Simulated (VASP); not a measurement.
# What goes wrong when the modes of LaS are computed with a bad input, part 2 of 2

Some phonon runs on LaS get a fault in the input on purpose. Which of them show, and how? The starting structure is a measured crystal structure from the Crystallography Open Database.

VASP 6.6.1.

Results so far: reference T1u 275.8 cm⁻¹; a cutoff far too low T1u 242.9 cm⁻¹.

### Step 4. Modes with a structure that was not relaxed

Level of this step: LDA; plane waves and PAW (La, S) (VASP).

A slip made on purpose: a structure that was not relaxed. Against step 2 the input has another starting structure (also changed: NELM).

The input, INCAR:

```
SYSTEM = LaS
PREC = Accurate
ENCUT = 450
EDIFF = 1E-08
NELM = 60
ISMEAR = 1
SIGMA = 0.15
LREAL = .FALSE.
ALGO = Normal
GGA = CA
NBANDS = 14
LORBIT = 11
LWAVE = .FALSE.
LCHARG = .FALSE.
KPAR = 2
IBRION = 8
ISIF = 2
```

The input, POSCAR:

```
LaS
1.0
    0.0000000000      2.9270000000      2.9270000000
    2.9270000000      0.0000000000      2.9270000000
    2.9270000000      2.9270000000      0.0000000000
La S
1 1
Direct
    0.0000000000      0.0000000000      0.0000000000
    0.5000000000      0.5000000000      0.5000000000
```

The input, KPOINTS:

```
Automatic mesh
0
Gamma
10 10 10
0 0 0
```

PAW data sets: La and S (LDA family, release 64).

Launch:

```bash
$ mpirun -np 2 vasp_std
```

The log of the run:

```text
[... set-up lines as in an earlier step ...]
 entering main loop
       N       E                     dE             d eps       ncg     rms          rms(c)
DAV:   1     0.135523471762E+03    0.13552E+03   -0.55772E+03  1356   0.140E+03
DAV:   2     0.884346138951E+00   -0.13464E+03   -0.12792E+03  1708   0.229E+02
DAV:   3    -0.137749030992E+02   -0.14659E+02   -0.14289E+02  1884   0.106E+02
DAV:   4    -0.149308247424E+02   -0.11559E+01   -0.89085E+00  2264   0.193E+01
[...]
DAV:  12    -0.147826632744E+02    0.10598E-05   -0.47997E-06  2412   0.205E-02    0.697E-03
DAV:  13    -0.147826631494E+02    0.12505E-06   -0.20576E-06  2356   0.975E-03    0.277E-03
DAV:  14    -0.147826631494E+02   -0.10687E-10   -0.75496E-08  1950   0.211E-03
   1 F= -.14782663E+02 E0= -.14783081E+02  d E =0.125470E-02
 Linear response reoptimize wavefunctions to high precision
DAV:   1    -0.147826631493E+02    0.43656E-10   -0.55036E-09  2026   0.673E-04
DAV:   2    -0.147826631493E+02    0.24329E-10   -0.20612E-10  1420   0.140E-04
 Linear response DOF=           2
 Linear response progress:
[...]
RMM:  33    -0.254022030301E+00    0.24239E-08   -0.19293E-07  7207   0.450E-03    0.256E-05
RMM:  34    -0.254022046541E+00   -0.16240E-07   -0.17024E-07  7169   0.449E-03    0.257E-05
RMM:  35    -0.254022047018E+00   -0.47677E-09   -0.13629E-07  7241   0.449E-03    0.270E-05
 first order change of Fermi-energy  -0.18849E-03
 force on displaced ion       1 direction 1 :  -6.181   0.000   0.000
 Linear response progress:
  Degree of freedom:   2/  2
       N       E                     dE             d eps       ncg     rms          rms(c)
RMM:   1    -0.117631459218E+00   -0.11763E+00   -0.83253E-02  7093   0.191E+00
RMM:   2    -0.106158337479E+00    0.11473E-01   -0.87814E-03  5066   0.858E-01    0.982E-02
RMM:   3    -0.107072202885E+00   -0.91387E-03   -0.22485E-03  6249   0.240E-01    0.400E-02
RMM:   4    -0.107697595311E+00   -0.62539E-03   -0.59481E-04  6144   0.131E-01    0.135E-02
[...]
RMM:  21    -0.107761028864E+00   -0.10263E-07   -0.73139E-07  6953   0.271E-03    0.204E-06
RMM:  22    -0.107761024982E+00    0.38816E-08   -0.51925E-07  6962   0.270E-03    0.169E-06
RMM:  23    -0.107761026110E+00   -0.11279E-08   -0.27087E-07  6831   0.269E-03    0.195E-06
 first order change of Fermi-energy  -0.10953E-04
 force on displaced ion       2 direction 1 :  -6.189   0.000   0.000
 Linear response finished
```

Wall time 5.3 min (2 MPI ranks of AMD EPYC 7R43, shared host); peak memory 0.52 GiB.

OUTCAR, selected parts (step 4):

```text
  Total       -1.2177035     -1.2177035     -1.2177035      0.0000000      0.0000000     -0.0000000
  in kB      -38.9003901    -38.9003901    -38.9003901      0.0000000      0.0000000     -0.0000000
  external PRESSURE =     -38.9003901 kB  Pullay stress =       0.0000000 kB

 POSITION                                       TOTAL-FORCE (eV/Angst)
 -----------------------------------------------------------------------------------
      0.00000      0.00000      0.00000        -0.000000     -0.000000     -0.000000
      2.92700      2.92700      2.92700         0.000000      0.000000      0.000000
 -----------------------------------------------------------------------------------
    total drift:                               -0.000000      0.000000      0.000000

[... 1 part as in an earlier step ...]

[... 1 further part left out ...]
```

With a structure that was not relaxed the mode is T1u 254.1 cm⁻¹, -21.7 cm⁻¹ from the reference.

### Step 5. Modes with a k mesh far too coarse

A slip made on purpose: a k mesh far too coarse. Against step 2 the input has a 2×2×2 mesh (also changed: NELM and KPAR).

INCAR: that of step 4 with these lines changed.

```diff
@@ -14,3 +14,2 @@
 LCHARG = .FALSE.
-KPAR = 2
 IBRION = 8
```

The input, POSCAR:

```
LaS
1.0
    0.0000000000      2.8832253057      2.8832253057
    2.8832253057      0.0000000000      2.8832253057
    2.8832253057      2.8832253057      0.0000000000
La S
1 1
Direct
    0.0000000000      0.0000000000      0.0000000000
    0.5000000000      0.5000000000      0.5000000000
```

The input, KPOINTS:

```
Automatic mesh
0
Gamma
2 2 2
0 0 0
```

Launch:

```bash
$ mpirun -np 2 vasp_std
```

The log of the run:

```text
[banner, memory and clock lines left out]
running    2 mpi-ranks, on    1 nodes
[...]
LDA part: xc-table for (Slater(with rela. corr.)+CA(PZ))
 , standard interpolation
 POSCAR, INCAR and KPOINTS ok, starting setup
[...]
entering main loop
       N       E                     dE             d eps       ncg     rms          rms(c)
DAV:   1     0.140104760196E+03    0.14010E+03   -0.58134E+03    84   0.147E+03
DAV:   2    -0.101704098019E+01   -0.14112E+03   -0.13480E+03   116   0.239E+02
DAV:   3    -0.149243277925E+02   -0.13907E+02   -0.13837E+02   134   0.106E+02
DAV:   4    -0.153379714732E+02   -0.41364E+00   -0.40567E+00   154   0.165E+01
[...]
DAV:  12    -0.150734858557E+02    0.76832E-08   -0.22831E-06   116   0.118E-02    0.320E-03
DAV:  13    -0.150734858121E+02    0.43636E-07   -0.39546E-07   144   0.603E-03    0.211E-03
DAV:  14    -0.150734858110E+02    0.11419E-08   -0.29965E-08   130   0.153E-03
   1 F= -.15073486E+02 E0= -.15068819E+02  d E =-.140010E-01
[...]
RMM:  32    -0.253189012970E+00    0.89285E-10   -0.10170E-07   252   0.910E-04    0.299E-07
RMM:  33    -0.253189027630E+00   -0.14660E-07   -0.10515E-07   269   0.909E-04    0.111E-06
RMM:  34    -0.253189019124E+00    0.85058E-08   -0.23309E-08   246   0.908E-04    0.232E-07
 first order change of Fermi-energy  -0.34666E-06
 force on displaced ion       1 direction 1 :  -8.163   0.000   0.000
 Linear response progress:
  Degree of freedom:   2/  2
       N       E                     dE             d eps       ncg     rms          rms(c)
RMM:   1    -0.111100475121E+00   -0.11110E+00   -0.13341E-02   248   0.198E+00
RMM:   2    -0.107198029050E+00    0.39024E-02   -0.83429E-03   229   0.481E-01    0.994E-02
RMM:   3    -0.107761474581E+00   -0.56345E-03   -0.15348E-03   232   0.169E-01    0.506E-02
RMM:   4    -0.108373779204E+00   -0.61230E-03   -0.35371E-04   216   0.954E-02    0.165E-02
[...]
RMM:  18    -0.108375844163E+00    0.19199E-07   -0.49529E-07   276   0.340E-04    0.139E-05
RMM:  19    -0.108375866125E+00   -0.21963E-07   -0.29389E-07   281   0.321E-04    0.126E-05
RMM:  20    -0.108375874588E+00   -0.84624E-08    0.46274E-08   275   0.314E-04    0.442E-06
 first order change of Fermi-energy  -0.49990E-06
 force on displaced ion       2 direction 1 :  -8.166   0.000   0.000
 Linear response finished
```

Wall time 24 s (2 MPI ranks); peak memory 0.22 GiB.

Parts of OUTCAR (step 5):

```text
  Total       -0.1855438     -0.1855438     -0.1855438      0.0000000      0.0000000     -0.0000000
  in kB       -6.2014221     -6.2014221     -6.2014221      0.0000000      0.0000000     -0.0000000
  external PRESSURE =      -6.2014221 kB  Pullay stress =       0.0000000 kB

 POSITION                                       TOTAL-FORCE (eV/Angst)
 -----------------------------------------------------------------------------------
      0.00000      0.00000      0.00000         0.000000      0.000000      0.000000
      2.88323      2.88323      2.88323        -0.000000     -0.000000     -0.000000
 -----------------------------------------------------------------------------------
    total drift:                                0.000000      0.000000      0.000000

[... 1 part as in an earlier step ...]

[... 1 further part left out ...]
```

With a k mesh far too coarse the mode is T1u 291.9 cm⁻¹, +16.1 cm⁻¹ from the reference.

### Step 6. Modes with perturbation theory asked for with a meta-GGA

A slip made on purpose: perturbation theory asked for with a meta-GGA. Against step 2 the input has METAGGA = R2SCAN, LASPH = .TRUE. and no GGA (also changed: NELM).

INCAR: that of step 5 with these lines changed.

```diff
@@ -9,3 +9,2 @@
 ALGO = Normal
-GGA = CA
 NBANDS = 14
@@ -14,3 +13,6 @@
 LCHARG = .FALSE.
+KPAR = 2
 IBRION = 8
 ISIF = 2
+METAGGA = R2SCAN
+LASPH = .TRUE.
```

POSCAR is that of step 5.

The input, KPOINTS:

```
Automatic mesh
0
Gamma
10 10 10
0 0 0
```

Launch:

```bash
$ mpirun -np 2 vasp_std
```

The log of the run:

```text
[banner, memory and clock lines left out]
running    2 mpi-ranks, on    1 nodes
[...]
|                                                                             |
|               ----> ADVICE to this user running VASP <----                  |
|                                                                             |
|     You enforced a specific xc type in the INCAR file but a different       |
|     [... a line on the potential file left out ...]
|     I HOPE YOU KNOW WHAT YOU ARE DOING!                                     |
|                                                                             |

 LDA part: xc-table for (None), standard interpolation
 POSCAR, INCAR and KPOINTS ok, starting setup
[...]
entering main loop
       N       E                     dE             d eps       ncg     rms          rms(c)
DAV:   1    -0.451286685131E+03   -0.45129E+03   -0.58355E+03  1324   0.145E+03
DAV:   2    -0.591008747475E+03   -0.13972E+03   -0.13392E+03  1756   0.245E+02
[...]
1 F= -.60186637E+03 E0= -.60186706E+03  d E =0.205386E-02
|                                                                             |
|     EEEEEEE  RRRRRR   RRRRRR   OOOOOOO  RRRRRR      ###     ###     ###     |
|     E        R     R  R     R  O     O  R     R     ###     ###     ###     |
|     E        R     R  R     R  O     O  R     R     ###     ###     ###     |
|     EEEEE    RRRRRR   RRRRRR   O     O  RRRRRR       #       #       #      |
|     E        R   R    R   R    O     O  R   R                               |
|     E        R    R   R    R   O     O  R    R      ###     ###     ###     |
|     EEEEEEE  R     R  R     R  OOOOOOO  R     R     ###     ###     ###     |
|                                                                             |
|     You have switched on METAGGA and linear-response routines. This         |
|     combination is currently not supported. If you have selected            |
|     LEPSILON=.TRUE., you can try using LCALCEPS=.TRUE. instead. In all      |
|     other cases, VASP will stop. SOOO sorry...                              |
|                                                                             |
|       ---->  I REFUSE TO CONTINUE WITH THIS SICK JOB ... BYE!!! <----       |
|                                                                             |

1
1
```

Wall time 2.1 min (2 MPI ranks).

VASP stopped with this message: “You have switched on METAGGA and linear-response routines. This combination is currently not supported. If you have selected LEPSILON=.TRUE., you can try using LCALCEPS=.TRUE. instead”.

### Step 7. Comparison

```csv
run,ended,T1u,core minutes
reference,converged,275.8,10.2
a cutoff far too low,converged,242.9,1.03
a structure that was not relaxed,converged,254.1,10.6
a k mesh far too coarse,converged,291.9,0.8
perturbation theory asked for with a meta-GGA,stopped by VASP,-,4.23
```

Modes are in cm⁻¹, degenerate ones as one, matched between runs by symmetry and order. A number in brackets counts the listed modes of one symmetry from the lowest. The symmetry labels come from an automatic analysis and can be wrong where levels nearly coincide. Core minutes are wall time times ranks of the run shown, on a shared host.

### Step 8. What came out

```yaml
t1u_reference: 275.8 cm⁻¹
t1u_a_cutoff_far_too_low: 242.9 cm⁻¹
t1u_a_structure_that_was_not_relaxed: 254.1 cm⁻¹
t1u_a_k_mesh_far_too_coarse: 291.9 cm⁻¹
run_with_perturbation_theory_asked_for_with_a_meta_gga: stopped by VASP
```

In words: VASP stopped by itself in the run with perturbation theory asked for with a meta-GGA. Finished, but with signs in the output that stand out against the reference: a cutoff far too low, with modes off by up to -33 cm⁻¹, in T1u (signs: a pressure of -26.0 GPa on the undisplaced cell); a structure that was not relaxed, with modes off by up to -22 cm⁻¹, in T1u (signs: a pressure of -3.9 GPa on the undisplaced cell); a k mesh far too coarse, with modes off by up to +16 cm⁻¹, in T1u (signs: a pressure of -0.6 GPa on the undisplaced cell). Further runs on this material are not shown.

[Lines on the potential files, build, host, timing and source positions are cut from VASP's logs without a mark.]

[Logs are printed without paths, hosts, clocks, repeated set-up lines and the standing remarks that a program may print on its own settings, such as how far it seeks lower states.]

[Hosts, paths, dates, database ids (printed as entryN), source tags and the programs' standing remarks are cut or masked in the printed files.]
